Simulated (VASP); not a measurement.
# RbBH4 (F-43m) in VASP: single point with PBEsol+D3(BJ)

Aim: the single point of RbBH4 with PBEsol+D3(BJ).

Program: VASP 6.6.1. These are calculated values, not measurements. Logs are shortened: lines on timing, memory, paths and dates and some standing lists are left out, and cuts for length are marked.

**1. The cell of the first run**

Symmetry: F-43m, No. 216, cubic system. The conventional cell has a = 6.906 Å, b = 6.906 Å, c = 6.906 Å, α = 90.00°, β = 90.00°, γ = 90.00°. Rb (site symmetry -43m) has 12 H at 2.92 Å and 6 B at 3.45 Å within 3.8 Å. Within 1.6 Å of B (site symmetry -43m) lie 4 H at 1.23 Å. H (site symmetry 3m) has 1 B at 1.23 Å within 1.6 Å.

**2. Single point, PBEsol+D3(BJ)**

Input file INCAR:

```
SYSTEM = RbBH4
PREC     = Accurate       ! precision mode
ENCUT    = 520            ! plane-wave cutoff, eV
EDIFF    = 1E-6           ! SCF threshold, eV
ISMEAR   = 0              ! smearing method
SIGMA    = 0.01           ! smearing width, eV
LREAL    = .FALSE.        ! projectors in reciprocal space
LASPH    = .TRUE.         ! aspherical terms in the spheres
NELM     = 80             ! most SCF steps
ALGO     = Normal         ! electronic algorithm
ISIF     = 2              ! what is computed and relaxed
LWAVE    = .FALSE.        ! write WAVECAR
LCHARG   = .FALSE.        ! write CHGCAR
GGA      = PS             ! functional
IVDW     = 12             ! dispersion correction
NBANDS   = 17             ! bands
```

Input file KPOINTS:

```
regular mesh
0
G
  4 4 4
  0 0 0
```

Input file POSCAR:

```
RbBH4
1.0
    0.0000000000      3.4532402200      3.4532402200
    3.4532402200      0.0000000000      3.4532402200
    3.4532402200      3.4532402200      0.0000000000
Rb B H
1 1 4
Direct
    0.0000000000      0.0000000000      0.0000000000
    0.5000000000      0.5000000000      0.5000000000
    0.6024152000      0.6024152000      0.6024152000
    0.1927544000      0.6024152000      0.6024152000
    0.6024152000      0.6024152000      0.1927544000
    0.6024152000      0.1927544000      0.6024152000
```

Potentials or basis: VASP PAW PBE potentials, release 64 (Rb_sv, B, H).

The run is started by

```console
> cat potpaw_PBE.64/Rb_sv/POTCAR potpaw_PBE.64/B/POTCAR potpaw_PBE.64/H/POTCAR > POTCAR
> mpirun -np 1 vasp_std > vasp.out
```

OUTCAR:

```text
SYSTEM = RbBH4
   PREC = Accurate
   ENCUT = 520
   EDIFF = 1E-6
   ISMEAR = 0
   LREAL = .FALSE.
   LASPH = .TRUE.
   NELM = 80
   ISIF = 2
   GGA = PS
   IVDW = 12
 IVDW          = 12

 ion  position               nearest neighbor table
   1  0.000  0.000  0.000-   4 2.92   5 2.92   6 2.92   3 2.92   3 2.92   3 2.92   6 2.92   4 2.92
                             6 2.92   5 2.92   4 2.92   5 2.92   2 3.45   2 3.45   2 3.45   2 3.45
   2  0.500  0.500  0.500-   4 1.23   6 1.23   5 1.23   3 1.23   1 3.45   1 3.45   1 3.45   1 3.45
                             1 3.45   1 3.45
   3  0.602  0.602  0.602-   2 1.23   1 2.92   1 2.92   1 2.92
   4  0.193  0.602  0.602-   2 1.23   1 2.92   1 2.92   1 2.92
   5  0.602  0.602  0.193-   2 1.23   1 2.92   1 2.92   1 2.92
   6  0.602  0.193  0.602-   2 1.23   1 2.92   1 2.92   1 2.92

  LATTYP: Found a face centered cubic cell.
 ALAT       =     6.9064804400

  Lattice vectors:

 A1 = (   0.0000000000,   3.4532402200,   3.4532402200)
 A2 = (   3.4532402200,   0.0000000000,   3.4532402200)
 A3 = (   3.4532402200,   3.4532402200,   0.0000000000)

Analysis of symmetry for initial positions (statically):
=====================================================================
 Subroutine PRICEL returns:
 Original cell was already a primitive cell.

 Routine SETGRP: Setting up the symmetry group for a
 face centered cubic supercell.

 Subroutine GETGRP returns: Found 24 space group operations
 (whereof 24 operations were pure point group operations)
 out of a pool of 48 trial point group operations.

The static configuration has the point symmetry T_d .

Analysis of symmetry for dynamics (positions and initial velocities):
=====================================================================
 Subroutine PRICEL returns:
 Original cell was already a primitive cell.

 Routine SETGRP: Setting up the symmetry group for a
 face centered cubic supercell.

 Subroutine GETGRP returns: Found 24 space group operations
 (whereof 24 operations were pure point group operations)
 out of a pool of 48 trial point group operations.

The dynamic configuration has the point symmetry T_d .

 Subroutine INISYM returns: Found 24 space group operations
 (whereof 24 operations are pure point group operations),
 and found     1 'primitive' translations

----------------------------------------------------------------------------------------

                                     Primitive cell

  volume of cell :      82.3589

  direct lattice vectors                    reciprocal lattice vectors
     0.000000000  3.453240220  3.453240220    -0.144791549  0.144791549  0.144791549
     3.453240220  0.000000000  3.453240220     0.144791549 -0.144791549  0.144791549
     3.453240220  3.453240220  0.000000000     0.144791549  0.144791549 -0.144791549

  length of vectors
     4.883619153  4.883619153  4.883619153     0.250786319  0.250786319  0.250786319

  position of ions in fractional coordinates (direct lattice)
     0.000000000  0.000000000  0.000000000
     0.500000000  0.500000000  0.500000000
     0.602415200  0.602415200  0.602415200
     0.192754400  0.602415200  0.602415200
     0.602415200  0.602415200  0.192754400
     0.602415200  0.192754400  0.602415200

  ion indices of the primitive-cell ions
   primitive index   ion index
                 1           1
                 2           2
                 3           3
                 4           4
                 5           5
                 6           6

----------------------------------------------------------------------------------------

 KPOINTS: regular mesh

Automatic generation of k-mesh.
 Grid dimensions read from file:
 generate k-points for:    4    4    4

 Generating k-lattice:

  Cartesian coordinates                     Fractional coordinates (reciprocal lattice)
    -0.036197887  0.036197887  0.036197887     0.250000000  0.000000000  0.000000000
     0.036197887 -0.036197887  0.036197887     0.000000000  0.250000000  0.000000000
     0.036197887  0.036197887 -0.036197887     0.000000000  0.000000000  0.250000000

  Length of vectors
     0.062696580  0.062696580  0.062696580

  Shift w.r.t. Gamma in fractional coordinates (k-lattice)
     0.000000000  0.000000000  0.000000000

 Subroutine IBZKPT returns following result:
 ===========================================

 Found      8 irreducible k-points:

 Following reciprocal coordinates:
            Coordinates               Weight
  0.000000  0.000000  0.000000      1.000000
  0.250000  0.000000  0.000000      8.000000
  0.500000  0.000000  0.000000      4.000000
  0.250000  0.250000  0.000000      6.000000
  0.500000  0.250000  0.000000     24.000000
 -0.250000  0.250000  0.000000     12.000000
  0.500000  0.500000  0.000000      3.000000
 -0.250000  0.500000  0.250000      6.000000
   k-points           NKPTS =      8   k-points in BZ     NKDIM =      8   number of bands    NBANDS=     17
   number of dos      NEDOS =    301   number of ions     NIONS =      6
   total plane-waves  NPLWV =  46656
   dimension x,y,z NGX =    36 NGY =   36 NGZ =   36
   dimension x,y,z NGXF=    72 NGYF=   72 NGZF=   72
   ions per type =               1   1   4
   NGX,Y,Z   is equivalent  to a cutoff of  12.25, 12.25, 12.25 a.u.
   NGXF,Y,Z  is equivalent  to a cutoff of  24.51, 24.51, 24.51 a.u.
 SYSTEM =  RbBH4
   PREC   = accura    normal or accurate (medium, high low for compatibility)
   ISTART =      0    job   : 0-new  1-cont  2-samecut
   ICHARG =      2    charge: 1-file 2-atom 10-const
   ISPIN  =      1    spin polarized calculation?
   LNONCOLLINEAR =      F non collinear calculations
   LSORBIT =      F    spin-orbit coupling
   LASPH  =      T    aspherical Exc in radial PAW
   ENCUT  =  520.0 eV  38.22 Ry    6.18 a.u.   9.08  9.08  9.08*2*pi/ulx,y,z
   NELM   =     80;   NELMIN=  2; NELMDL= -5     # of ELM steps
   EDIFF  = 0.1E-05   stopping-criterion for ELM
   LREAL  =      F    real-space projection
   EDIFFG = 0.1E-04   stopping-criterion for IOM
   NSW    =      0    number of steps for IOM
   IBRION =     -1    ionic relax: 0-MD 1-quasi-New 2-CG
   NFREE  =      0    steps in history (QN), initial steepest desc. (CG)
   ISIF   =      2    stress and relaxation
   ISYM   =      2    0-nonsym 1-usesym 2-fastsym
   POTIM  = 0.5000    time-step for ionic-motion
   TEBEG  =    0.0;   TEEND  =   0.0 temperature during run
   PSTRESS=    0.0 pullay stress
   NELECT =      16.0000    total number of electrons
   NUPDOWN=      -1.0000    fix difference up-down
   EMIN   =  10.00;   EMAX   =-10.00  energy-range for DOS
   EFERMI =   0.00;   METHOD = LEGACY
   ISMEAR =     0;   SIGMA  =   0.01  broadening in eV -4-tet -1-fermi 0-gaus
   EFERMI_NEDOS =   21; number of points for ismear=-14 and -15
   IALGO  =     38    algorithm
   IMIX   =      4    mixing-type and parameters
     AMIX     =   0.40;   BMIX     =  1.00
     AMIX_MAG =   1.60;   BMIX_MAG =  1.00
  volume/ion in A,a.u.               =      13.73        92.63
  Fermi-wavevector in a.u.,A,eV,Ry     =   0.948152  1.791748 12.231536  0.898993
  Thomas-Fermi vector in A             =   2.076313
   LORBIT       =      0    0 simple, 1 ext, 2 COOP (PROOUT), +10 PAW based schemes
   GGA     = PS    functional components
   LHFCALC =     F    Hartree Fock is set to
   AEXX    =    0.0000 exact exchange contribution
   IVDW    =    12    specifies the selected vdW correction
   LEPSILON=     F    determine dielectric tensor
   LRPA    =     F    only Hartree local field effects (RPA)
 non-spin polarized calculation
 Gauss-broadening in eV      SIGMA  =   0.01
  energy-cutoff  :      520.00
  volume of cell :       82.36
 maximum number of plane-waves:      2252
   NGX = 19   NGY = 19   NGZ = 19

 number of electron      15.9999999 magnetization

 Free energy of the ion-electron system (eV)
  ---------------------------------------------------
  ext. energy  EPLUGINS =         0.00000000
  ---------------------------------------------------
  free energy    TOTEN  =       -23.47734577 eV

  energy without entropy =      -23.47734577  energy(sigma->0) =      -23.47734577

 E-fermi :  -3.3448     XC(G=0):  -7.4104

 val. band max:       -3.4194849184   @ k =   0.0000   0.0000   0.0000
 cond. band min:       2.4817764006   @ k =   0.5000   0.5000   0.0000
 fundamental gap:      5.9012613190
 Fermi energy:        -3.3448381708

 k-point     1 :       0.0000    0.0000    0.0000
  band No.  band energies     occupation
      1     -27.0446      2.00000
      2     -11.1294      2.00000
      3     -11.1294      2.00000
      4     -11.1294      2.00000
      5      -9.1319      2.00000
      6      -3.4195      2.00000
[... 9 lines left out ...]
     16      11.2890      0.00000
     17      11.2890      0.00000

 k-point     2 :       0.2500    0.0000    0.0000
  band No.  band energies     occupation
      1     -27.0405      2.00000
      2     -11.3371      2.00000
      3     -11.1355      2.00000
      4     -11.1355      2.00000
      5      -8.7518      2.00000
      6      -3.9871      2.00000
[... 9 lines left out ...]
     16       9.1819      0.00000
     17       9.7519      0.00000

 k-point     3 :       0.5000    0.0000    0.0000
  band No.  band energies     occupation
      1     -27.0363      2.00000
      2     -11.5032      2.00000
      3     -11.1415      2.00000
      4     -11.1415      2.00000
      5      -8.3779      2.00000
      6      -4.5256      2.00000
[... 9 lines left out ...]
     16       8.5808      0.00000
     17       8.5808      0.00000

 k-point     4 :       0.2500    0.2500    0.0000
  band No.  band energies     occupation
      1     -27.0391      2.00000
      2     -11.2957      2.00000
      3     -11.1679      2.00000
      4     -11.1679      2.00000
      5      -8.7708      2.00000
      6      -4.0737      2.00000
[... 9 lines left out ...]
     16       9.1613      0.00000
     17       9.1720      0.00000

 k-point     5 :       0.5000    0.2500    0.0000
  band No.  band energies     occupation
      1     -27.0350      2.00000
      2     -11.3898      2.00000
      3     -11.2119      2.00000
      4     -11.1745      2.00000
      5      -8.5564      2.00000
      6      -4.2825      2.00000
[... 9 lines left out ...]
     16       7.9207      0.00000
     17       9.4233      0.00000

 k-point     6 :      -0.2500    0.2500    0.0000
  band No.  band energies     occupation
      1     -27.0364      2.00000
      2     -11.3972      2.00000
      3     -11.2181      2.00000
      4     -11.1422      2.00000
      5      -8.5238      2.00000
      6      -4.3023      2.00000
[... 9 lines left out ...]
     16       9.2208      0.00000
     17       9.2355      0.00000

 k-point     7 :       0.5000    0.5000    0.0000
  band No.  band energies     occupation
      1     -27.0337      2.00000
      2     -11.3335      2.00000
      3     -11.2070      2.00000
      4     -11.2070      2.00000
      5      -8.7452      2.00000
      6      -4.1694      2.00000
[... 9 lines left out ...]
     16       8.8987      0.00000
     17       8.8987      0.00000

 k-point     8 :      -0.2500    0.5000    0.2500
  band No.  band energies     occupation
      1     -27.0337      2.00000
      2     -11.2868      2.00000
      3     -11.2602      2.00000
      4     -11.2537      2.00000
      5      -8.5825      2.00000
      6      -4.1695      2.00000
[... 9 lines left out ...]
     16       8.5638      0.00000
     17       8.6233      0.00000

------------------------ aborting loop because EDIFF is reached ----------------------------------------

 Edisp (eV)   -0.42003

 E8    (eV) :    -0.2693

  FORCE on cell =-STRESS in cart. coord.  units (eV):
  Direction    XX          YY          ZZ          XY          YZ          ZX
  --------------------------------------------------------------------------------------
  -------------------------------------------------------------------------------------
  Total      -0.30119    -0.30119    -0.30119     0.00000     0.00000     0.00000
  in kB      -5.85914    -5.85914    -5.85914     0.00000     0.00000     0.00000
  external pressure =       -5.86 kB  Pullay stress =        0.00 kB

 VOLUME and BASIS-vectors are now :
 -----------------------------------------------------------------------------
  energy-cutoff  :      520.00
  volume of cell :       82.36
      direct lattice vectors                 reciprocal lattice vectors
     0.000000000  3.453240220  3.453240220    -0.144791549  0.144791549  0.144791549
     3.453240220  0.000000000  3.453240220     0.144791549 -0.144791549  0.144791549
     3.453240220  3.453240220  0.000000000     0.144791549  0.144791549 -0.144791549

 POSITION                                       TOTAL-FORCE (eV/Angst)
 -----------------------------------------------------------------------------------
      0.00000      0.00000      0.00000        -0.000000     -0.000000     -0.000000
      3.45324      3.45324      3.45324        -0.000000     -0.000000     -0.000000
      4.16057      4.16057      4.16057         0.122557      0.122557      0.122557
      4.16057      2.74591      2.74591         0.122557     -0.122557     -0.122557
      2.74591      2.74591      4.16057        -0.122557     -0.122557      0.122557
      2.74591      4.16057      2.74591        -0.122557      0.122557     -0.122557
 -----------------------------------------------------------------------------------
    total drift:                               -0.000000     -0.000000     -0.000000

  FREE ENERGIE OF THE ION-ELECTRON SYSTEM (eV)
  ---------------------------------------------------
  free  energy   TOTEN  =       -23.8973798086 eV

  energy  without entropy=      -23.8973798086  energy(sigma->0) =      -23.89737981
```

Run time: 20 s. Hardware: 1 thread of Intel Xeon 8259CL, shared host; peak memory 0.22 GiB.

Results:

```
Free energy                : -23.8974 eV
Pressure                   : -0.6 GPa
Largest force              : 0.212 eV/Å
Band gap on the k mesh     : 5.90 eV (least direct gap 6.01 eV)
Dispersion energy per atom : -0.070 eV
```

Forces on the atoms (eV/Å):
```
Rb   0.000  0.000  0.000
B    0.000  0.000  0.000
H    0.123  0.123  0.123
H    0.123 -0.123 -0.123
H   -0.123 -0.123  0.123
H   -0.123  0.123 -0.123
```

Levels at points of the mesh, in eV from the valence-band top:
| k point | band 4 | band 5 | band 6 | band 7 | band 8 | band 9 | band 10 | band 11 | band 12 | band 13 |
| --- | --- | --- | --- | --- | --- | --- | --- | --- | --- | --- |
| (0.00, 0.00, 0.00) | -7.71 | -5.71 | 0.00 | 0.00 | 0.00 | 6.17 | 7.51 | 7.51 | 7.51 | 9.05 |
| (0.50, 0.00, 0.00) | -7.72 | -4.96 | -1.11 | -0.26 | -0.26 | 7.19 | 8.34 | 9.70 | 9.70 | 10.05 |
| (0.50, 0.50, 0.00) | -7.79 | -5.33 | -0.75 | -0.11 | -0.11 | 5.90 | 8.25 | 9.73 | 10.23 | 10.86 |

Caveat: the PAW data sets were made with another functional, which shifts forces and pressure a little. A k mesh can miss the band edges.
